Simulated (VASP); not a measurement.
# CO2 in VASP: how settings move the PBE single point

Aim: see what changed inputs do to the PBE single point of CO2 built on the database structure prototype, under -5.0 % biaxial strain in x and y, free along z.

Code: VASP 6.6.1. PAW datasets, plane waves. Calculated at 0 K for a non-magnetic cell.

## 1. The cell

The cell comes from an earlier relaxation with r2SCAN+rVV10 in another program, then strained, with the atoms relaxed again.

It is tetragonal, P4_2/mnm (No. 136); a = 3.983 Å, c = 4.823 Å in the conventional setting, 12.75 Å³ an atom. Near C stand 2 O at 1.16 Å; near O stand 1 C at 1.16 Å.

The structure in full:

```xyz
6
Lattice="3.9833 0.0000 0.0000 0.0000 3.9833 0.0000 0.0000 0.0000 4.8226" Properties=species:S:1:pos:R:3 pbc="T T T"
C     1.9917    1.9917    2.4113
C     0.0000    0.0000    0.0000
O     1.1713    2.8121    2.4113
O     2.8121    1.1713    2.4113
O     0.8204    0.8204    0.0000
O     3.1630    3.1630    0.0000
```

## 2. Reference

Input file INCAR:

```
ENCUT = 520.000000
SIGMA = 0.020000
EDIFF = 1.00e-07
GGA = PE
PREC = Accurate
IBRION = -1
ISIF = 2
ISMEAR = -1
NBANDS = 25
NELM = 120
NSW = 0
LASPH = .TRUE.
LCHARG = .FALSE.
LWAVE = .FALSE.
LREAL = .FALSE.
```

Input file KPOINTS:

```
KPOINTS created by Atomic Simulation Environment
0
Gamma
6 6 6
0 0 0
```

Input file POSCAR:

```
C  O
 1.0000000000000000
     3.9833489786000000    0.0000000000000000    0.0000000000000000
     0.0000000000000000    3.9833489786000000    0.0000000000000000
     0.0000000000000000    0.0000000000000000    4.8225714796999997
 C   O
   2   4
Cartesian
  1.9916744892999998  1.9916744892999998  2.4112857398499994
  0.0000000000000000  0.0000000000000000  0.0000000000000000
  1.1712905730379513  2.8120584055620488  2.4112857398499994
  2.8120584055620488  1.1712905730379513  2.4112857398499994
  0.8203839162620487  0.8203839162620485  0.0000000000000000
  3.1629650623379506  3.1629650623379506  0.0000000000000000
```

A file KPOINTS_OPT adds named points for the levels; it doesn't enter the self-consistent loop.

Potentials: the recommended PBE PAW datasets, 32 valence electrons.

Command:

```sh
> mpirun -np 1 vasp_std
```

The closing lines of the self-consistent loop in OSZICAR:

```text
DAV:  13    -0.458064481256E+02   -0.67026E-06   -0.10125E-06  2421   0.720E-03    0.130E-03
DAV:  14    -0.458064479938E+02    0.13178E-06   -0.97001E-08  1940   0.261E-03    0.247E-04
DAV:  15    -0.458064479878E+02    0.60872E-08   -0.31774E-08  1592   0.116E-03
   1 F= -.45806448E+02 E0= -.45806448E+02  d E =-.810170E-11
```

Run time: 75 s. Hardware: 1 MPI rank of Intel Xeon Platinum 8488C, shared host; peak memory 0.23 GiB.

Values of the reference: energy (σ→0) -45.8064 eV, pressure 7.86 GPa, gap on the mesh 6.52 eV.

## 3. Variant 1

INCAR is that of step 2.

Input file KPOINTS:

```
KPOINTS created by Atomic Simulation Environment
0
Monkhorst-Pack
6 6 6
0 0 0
```

POSCAR is that of step 2.

Command:

```sh
> mpirun -np 1 vasp_std
```

Printed to the terminal (iteration lines stand in OSZICAR):

```text
POSCAR found type information on POSCAR C O
 POSCAR found :  2 types and       6 ions
 LDA part: xc-table for (Slater+PW92), standard interpolation
 POSCAR, INCAR and KPOINTS ok, starting setup
 FFT: planning ... GRIDC
 FFT: planning ... GRID_SOFT
 FFT: planning ... GRID
 WAVECAR not read
 entering main loop
```

OSZICAR:

```text
N       E                     dE             d eps       ncg     rms          rms(c)
DAV:   1     0.160257064482E+03    0.16026E+03   -0.17052E+04   900   0.119E+03
DAV:   2    -0.394058842399E+02   -0.19966E+03   -0.19081E+03  1186   0.275E+02
DAV:   3    -0.490076580015E+02   -0.96018E+01   -0.95400E+01  1065   0.613E+01
DAV:   4    -0.490846910515E+02   -0.77033E-01   -0.76990E-01  1127   0.634E+00
DAV:   5    -0.490855763696E+02   -0.88532E-03   -0.88518E-03  1139   0.660E-01    0.137E+01
DAV:   6    -0.460704687626E+02    0.30151E+01   -0.75130E+00  1065   0.198E+01    0.629E+00
DAV:   7    -0.458651573293E+02    0.20531E+00   -0.40121E-01  1144   0.456E+00    0.346E+00
DAV:   8    -0.458114476379E+02    0.53710E-01   -0.27940E-01  1151   0.332E+00    0.795E-01
DAV:   9    -0.458057985512E+02    0.56491E-02   -0.19578E-02  1079   0.101E+00    0.334E-01
DAV:  10    -0.458061676203E+02   -0.36907E-03   -0.43356E-03  1166   0.435E-01    0.530E-02
DAV:  11    -0.458062993416E+02   -0.13172E-03   -0.97809E-05  1031   0.749E-02    0.205E-02
DAV:  12    -0.458063254203E+02   -0.26079E-04   -0.21430E-05  1152   0.338E-02    0.314E-03
DAV:  13    -0.458063260903E+02   -0.67008E-06   -0.10472E-06  1095   0.729E-03    0.131E-03
DAV:  14    -0.458063259578E+02    0.13252E-06   -0.10247E-07   880   0.266E-03    0.253E-04
DAV:  15    -0.458063259530E+02    0.47771E-08   -0.32299E-08   728   0.116E-03
   1 F= -.45806326E+02 E0= -.45806326E+02  d E =-.358876E-11
```

OUTCAR, selected sections:

```text
k-points           NKPTS =     18   k-points in BZ     NKDIM =     18   number of bands    NBANDS=     25

   NELECT =      32.0000    total number of electrons

   dimension x,y,z NGX =    30 NGY =   30 NGZ =   36
   dimension x,y,z NGXF=    60 NGYF=   60 NGZF=   72

  energy-cutoff  :      520.00
  volume of cell :       76.52
      direct lattice vectors                 reciprocal lattice vectors
     3.983348979  0.000000000  0.000000000     0.251045039  0.000000000  0.000000000
     0.000000000  3.983348979  0.000000000     0.000000000  0.251045039  0.000000000
     0.000000000  0.000000000  4.822571480     0.000000000  0.000000000  0.207358254

 k-points in reciprocal lattice and weights: KPOINTS created by Atomic Simulation Env
   0.08333333  0.08333333  0.08333333       0.037
   0.25000000  0.08333333  0.08333333       0.074
   0.41666667  0.08333333  0.08333333       0.074
   0.25000000  0.25000000  0.08333333       0.037
   0.41666667  0.25000000  0.08333333       0.074
   0.41666667  0.41666667  0.08333333       0.037
   0.08333333  0.08333333  0.25000000       0.037
   0.25000000  0.08333333  0.25000000       0.074
[... 10 more k-points ...]

 E-fermi :  -1.9511

 k-point     1 :       0.0833    0.0833    0.0833
  band No.  band energies     occupation
      1     -23.5838      2.00000
      2     -23.2697      2.00000
      3     -22.2996      2.00000
      4     -22.2988      2.00000
      5      -8.2159      2.00000
      6      -7.8834      2.00000
      7      -7.6193      2.00000
      8      -6.7894      2.00000
      9      -6.7639      2.00000
     10      -6.1654      2.00000
     11      -6.1213      2.00000
     12      -6.0521      2.00000
     13      -4.0393      2.00000
     14      -3.3196      2.00000
     15      -3.0589      2.00000
     16      -3.0417      2.00000
     17       4.3859      0.00000
     18       4.9807      0.00000
     19       5.2956      0.00000
     20       5.3614      0.00000
     21       6.6014      0.00000
     22       8.1834      0.00000
     23      11.7502      0.00000
     24      12.9469      0.00000
     25      13.6672      0.00000

 k-point     2 :       0.2500    0.0833    0.0833
  band No.  band energies     occupation
      1     -23.5151      2.00000
      2     -23.2770      2.00000
      3     -22.3326      2.00000
      4     -22.3243      2.00000
      5      -8.1164      2.00000
      6      -7.8976      2.00000
      7      -7.4562      2.00000
      8      -7.0585      2.00000
      9      -6.8238      2.00000
     10      -6.4287      2.00000
     11      -6.2453      2.00000
     12      -6.2144      2.00000
     13      -3.6316      2.00000
     14      -3.1681      2.00000
     15      -3.0702      2.00000
     16      -3.0448      2.00000
     17       5.0840      0.00000
     18       5.1994      0.00000
     19       5.4091      0.00000
     20       5.5423      0.00000
     21       6.3406      0.00000
     22       8.5703      0.00000
     23      11.0095      0.00000
     24      12.8464      0.00000
     25      13.4208      0.00000

[... the tables of k-points 3 to 18 left out ...]

  Total        4.9996427      4.9996427      1.2687521      0.0000000      0.0000000      0.0000000
  in kB      104.6825189    104.6825189     26.5651309      0.0000000      0.0000000      0.0000000
  external PRESSURE =      78.6433896 kB  Pullay stress =       0.0000000 kB

 POSITION                                       TOTAL-FORCE (eV/Angst)
 -----------------------------------------------------------------------------------
      1.99167      1.99167      2.41129         0.000000     -0.000000     -0.000000
      0.00000      0.00000      0.00000         0.000000     -0.000000     -0.000000
      1.17129      2.81206      2.41129        -1.009890      1.009890     -0.000000
      2.81206      1.17129      2.41129         1.009890     -1.009890     -0.000000
      0.82038      0.82038      0.00000         1.009890      1.009890      0.000000
      3.16297      3.16297      0.00000        -1.009890     -1.009890     -0.000000
 -----------------------------------------------------------------------------------
    total drift:                               -0.000000      0.000000      0.000000

  FREE ENERGIE OF THE ION-ELECTRON SYSTEM (eV)
  ---------------------------------------------------
  free  energy   TOTEN  =       -45.8063259530 eV

  energy  without entropy=      -45.8063259530  energy(sigma->0) =      -45.80632595
```

Wall time 26 s (1 MPI rank of Intel Xeon Platinum 8488C, shared host); peak memory 0.18 GiB.

Changed: shifted mesh. VASP runs to the end. Against the reference the energy moves by less than 0.1 meV/atom; the gap on the mesh goes from 6.52 to 6.82 eV.

## 4. Variant 2

Edit INCAR of step 2 so:

```diff
@@ -14,2 +14,2 @@
 LWAVE = .FALSE.
-LREAL = .FALSE.
+LREAL = Auto
```

KPOINTS is that of step 2.

POSCAR is that of step 2.

Command:

```sh
> mpirun -np 1 vasp_std
```

Standard output, without the iteration lines:

```text
POSCAR found type information on POSCAR C O
 POSCAR found :  2 types and       6 ions
 -----------------------------------------------------------------------------
|                                                                             |
|                                                                             |
|     You have a (more or less) 'small supercell' and for smaller cells       |
|     it is recommended to use the reciprocal-space projection scheme!        |
|     The real-space optimization is not efficient for small cells and it     |
|     is also less accurate ...                                               |
|     Therefore, set LREAL=.FALSE. in the INCAR file.                         |
|                                                                             |
 -----------------------------------------------------------------------------

 LDA part: xc-table for (Slater+PW92), standard interpolation
 POSCAR, INCAR and KPOINTS ok, starting setup
 FFT: planning ... GRIDC
 FFT: planning ... GRID_SOFT
 FFT: planning ... GRID
 WAVECAR not read
 entering main loop
```

OSZICAR:

```text
N       E                     dE             d eps       ncg     rms          rms(c)
DAV:   1     0.160533592982E+03    0.16053E+03   -0.17038E+04  2000   0.119E+03
DAV:   2    -0.390790172725E+02   -0.19961E+03   -0.19062E+03  2699   0.276E+02
DAV:   3    -0.490099582438E+02   -0.99309E+01   -0.98797E+01  2345   0.626E+01
DAV:   4    -0.490881494476E+02   -0.78191E-01   -0.78152E-01  2555   0.641E+00
DAV:   5    -0.490890776781E+02   -0.92823E-03   -0.92801E-03  2512   0.676E-01    0.137E+01
DAV:   6    -0.460735692688E+02    0.30155E+01   -0.75184E+00  2403   0.198E+01    0.629E+00
DAV:   7    -0.458686073574E+02    0.20496E+00   -0.40827E-01  2424   0.457E+00    0.346E+00
DAV:   8    -0.458149518861E+02    0.53655E-01   -0.27915E-01  2505   0.332E+00    0.797E-01
DAV:   9    -0.458093308552E+02    0.56210E-02   -0.19616E-02  2451   0.101E+00    0.333E-01
DAV:  10    -0.458097000709E+02   -0.36922E-03   -0.43162E-03  2536   0.435E-01    0.528E-02
DAV:  11    -0.458098314757E+02   -0.13140E-03   -0.97601E-05  2292   0.746E-02    0.204E-02
DAV:  12    -0.458098576008E+02   -0.26125E-04   -0.21429E-05  2535   0.338E-02    0.310E-03
DAV:  13    -0.458098582696E+02   -0.66886E-06   -0.10160E-06  2421   0.721E-03    0.130E-03
DAV:  14    -0.458098581378E+02    0.13187E-06   -0.97442E-08  1948   0.261E-03    0.248E-04
DAV:  15    -0.458098581318E+02    0.60131E-08   -0.31831E-08  1592   0.116E-03
   1 F= -.45809858E+02 E0= -.45809858E+02  d E =-.814019E-11
```

OUTCAR, selected sections:

```text
k-points           NKPTS =     40   k-points in BZ     NKDIM =     40   number of bands    NBANDS=     25

   NELECT =      32.0000    total number of electrons

   dimension x,y,z NGX =    30 NGY =   30 NGZ =   36
   dimension x,y,z NGXF=    60 NGYF=   60 NGZF=   72

  energy-cutoff  :      520.00
  volume of cell :       76.52
      direct lattice vectors                 reciprocal lattice vectors
     3.983348979  0.000000000  0.000000000     0.251045039  0.000000000  0.000000000
     0.000000000  3.983348979  0.000000000     0.000000000  0.251045039  0.000000000
     0.000000000  0.000000000  4.822571480     0.000000000  0.000000000  0.207358254

 k-points in reciprocal lattice and weights: KPOINTS created by Atomic Simulation Env
   0.00000000  0.00000000  0.00000000       0.005
   0.16666667  0.00000000  0.00000000       0.019
   0.33333333  0.00000000  0.00000000       0.019
   0.50000000  0.00000000  0.00000000       0.009
   0.16666667  0.16666667  0.00000000       0.019
   0.33333333  0.16666667  0.00000000       0.037
   0.50000000  0.16666667  0.00000000       0.019
   0.33333333  0.33333333  0.00000000       0.019
[... 32 more k-points ...]

 E-fermi :  -1.9177

 k-point     1 :       0.0000    0.0000    0.0000
  band No.  band energies     occupation
      1     -23.6086      2.00000
      2     -23.2634      2.00000
      3     -22.2905      2.00000
      4     -22.2905      2.00000
      5      -8.2237      2.00000
      6      -7.8530      2.00000
      7      -7.7222      2.00000
      8      -6.7397      2.00000
      9      -6.7397      2.00000
     10      -6.0414      2.00000
     11      -6.0414      2.00000
     12      -6.0116      2.00000
     13      -4.1945      2.00000
     14      -3.3771      2.00000
     15      -3.0428      2.00000
     16      -3.0428      2.00000
     17       4.1544      0.00000
     18       4.8780      0.00000
     19       5.2800      0.00000
     20       5.2800      0.00000
     21       6.7243      0.00000
     22       8.0980      0.00000
     23      11.9773      0.00000
     24      12.8882      0.00000
     25      13.7090      0.00000

 k-point     2 :       0.1667    0.0000    0.0000
  band No.  band energies     occupation
      1     -23.5710      2.00000
      2     -23.2664      2.00000
      3     -22.3099      2.00000
      4     -22.3043      2.00000
      5      -8.1596      2.00000
      6      -7.8825      2.00000
      7      -7.6145      2.00000
      8      -6.9260      2.00000
      9      -6.7284      2.00000
     10      -6.2395      2.00000
     11      -6.1274      2.00000
     12      -6.1081      2.00000
     13      -3.9371      2.00000
     14      -3.2540      2.00000
     15      -3.0623      2.00000
     16      -3.0487      2.00000
     17       4.5416      0.00000
     18       4.9952      0.00000
     19       5.3522      0.00000
     20       5.3561      0.00000
     21       6.5696      0.00000
     22       8.3725      0.00000
     23      11.4616      0.00000
     24      12.8520      0.00000
     25      13.5980      0.00000

[... the tables of k-points 3 to 40 left out ...]

  Total        4.9625549      4.9625549      1.2587651      0.0000000      0.0000000      0.0000000
  in kB      103.9059737    103.9059737     26.3560241      0.0000000      0.0000000      0.0000000
  external PRESSURE =      78.0559905 kB  Pullay stress =       0.0000000 kB

 POSITION                                       TOTAL-FORCE (eV/Angst)
 -----------------------------------------------------------------------------------
      1.99167      1.99167      2.41129         0.000000      0.000000      0.000000
      0.00000      0.00000      0.00000         0.000000      0.000000      0.000000
      1.17129      2.81206      2.41129        -1.006934      1.006934      0.000000
      2.81206      1.17129      2.41129         1.006934     -1.006934      0.000000
      0.82038      0.82038      0.00000         1.006934      1.006934     -0.000000
      3.16297      3.16297      0.00000        -1.006934     -1.006934      0.000000
 -----------------------------------------------------------------------------------
    total drift:                                0.000000      0.000000      0.000000

  FREE ENERGIE OF THE ION-ELECTRON SYSTEM (eV)
  ---------------------------------------------------
  free  energy   TOTEN  =       -45.8098581318 eV

  energy  without entropy=      -45.8098581317  energy(sigma->0) =      -45.80985813
```

Wall time 70 s (1 MPI rank of Intel Xeon Platinum 8488C, shared host); peak memory 0.19 GiB.

Changed: LREAL = Auto. The run ends normally. Against the reference the energy moves by -0.6 meV/atom.

(Continued in part 2 of 2.)
